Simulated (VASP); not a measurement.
Input of a VASP 6.6.1 run:

INCAR

```
PREC     = Accurate       # precision mode
ENCUT    = 520            # plane-wave cutoff, eV
EDIFF    = 1E-6           # SCF threshold, eV
ISMEAR   = 0              # smearing method
SIGMA    = 0.1            # smearing width, eV
LREAL    = F              # projectors in reciprocal space
LASPH    = T              # aspherical terms in the spheres
NELM     = 150            # most SCF steps
ALGO     = Normal         # electronic algorithm
ISIF     = 2              # what is computed and relaxed
LWAVE    = F              # write WAVECAR
LCHARG   = F              # write CHGCAR
ISPIN    = 2              # spin polarisation
MAGMOM   = 7 0            # initial moments
LORBIT   = 11             # projections on sites
LMAXMIX  = 6              # l up to which the mixer works
GGA      = PE             # functional
NBANDS   = 22             # bands
```

File KPOINTS:

```
Automatic mesh
0
Gamma
  6 6 6
```

Contents of POSCAR:

```
GdP
1.0
    0.0000000000      2.8699374200      2.8699374200
    2.8699374200      0.0000000000      2.8699374200
    2.8699374200      2.8699374200      0.0000000000
Gd P
1 1
Direct
    0.0000000000      0.0000000000      0.0000000000
    0.5000000000      0.5000000000      0.5000000000
```

Potentials or basis: VASP PAW PBE potentials, release 64 (Gd, P).

Launch:

```console
$ cat potpaw_PBE.64/Gd/POTCAR potpaw_PBE.64/P/POTCAR > POTCAR
$ mpirun -np 1 vasp_std > vasp.out
```

(1) Estimate the site moments.

(2) Estimate the net moment.

(3) Estimate the band gap on the k mesh.

Results:

(1) Gd +6.79; P -0.06 μB.

(2) 6.99 μB per cell.

(3) none (metal or under the smearing width).

Caveat: spin-orbit coupling is left out, which moves the levels of the heavy elements; a cell with one magnetic atom can't hold antiferromagnetic order, which such compounds often take; without U or exact exchange the f levels are misplaced, which can shift volumes.

Timing: the PBE single point behind this (2 atoms in its input) took 70 s of wall time on one MPI rank of Intel Xeon Platinum 8488C (Sapphire Rapids). The host was shared with other jobs.
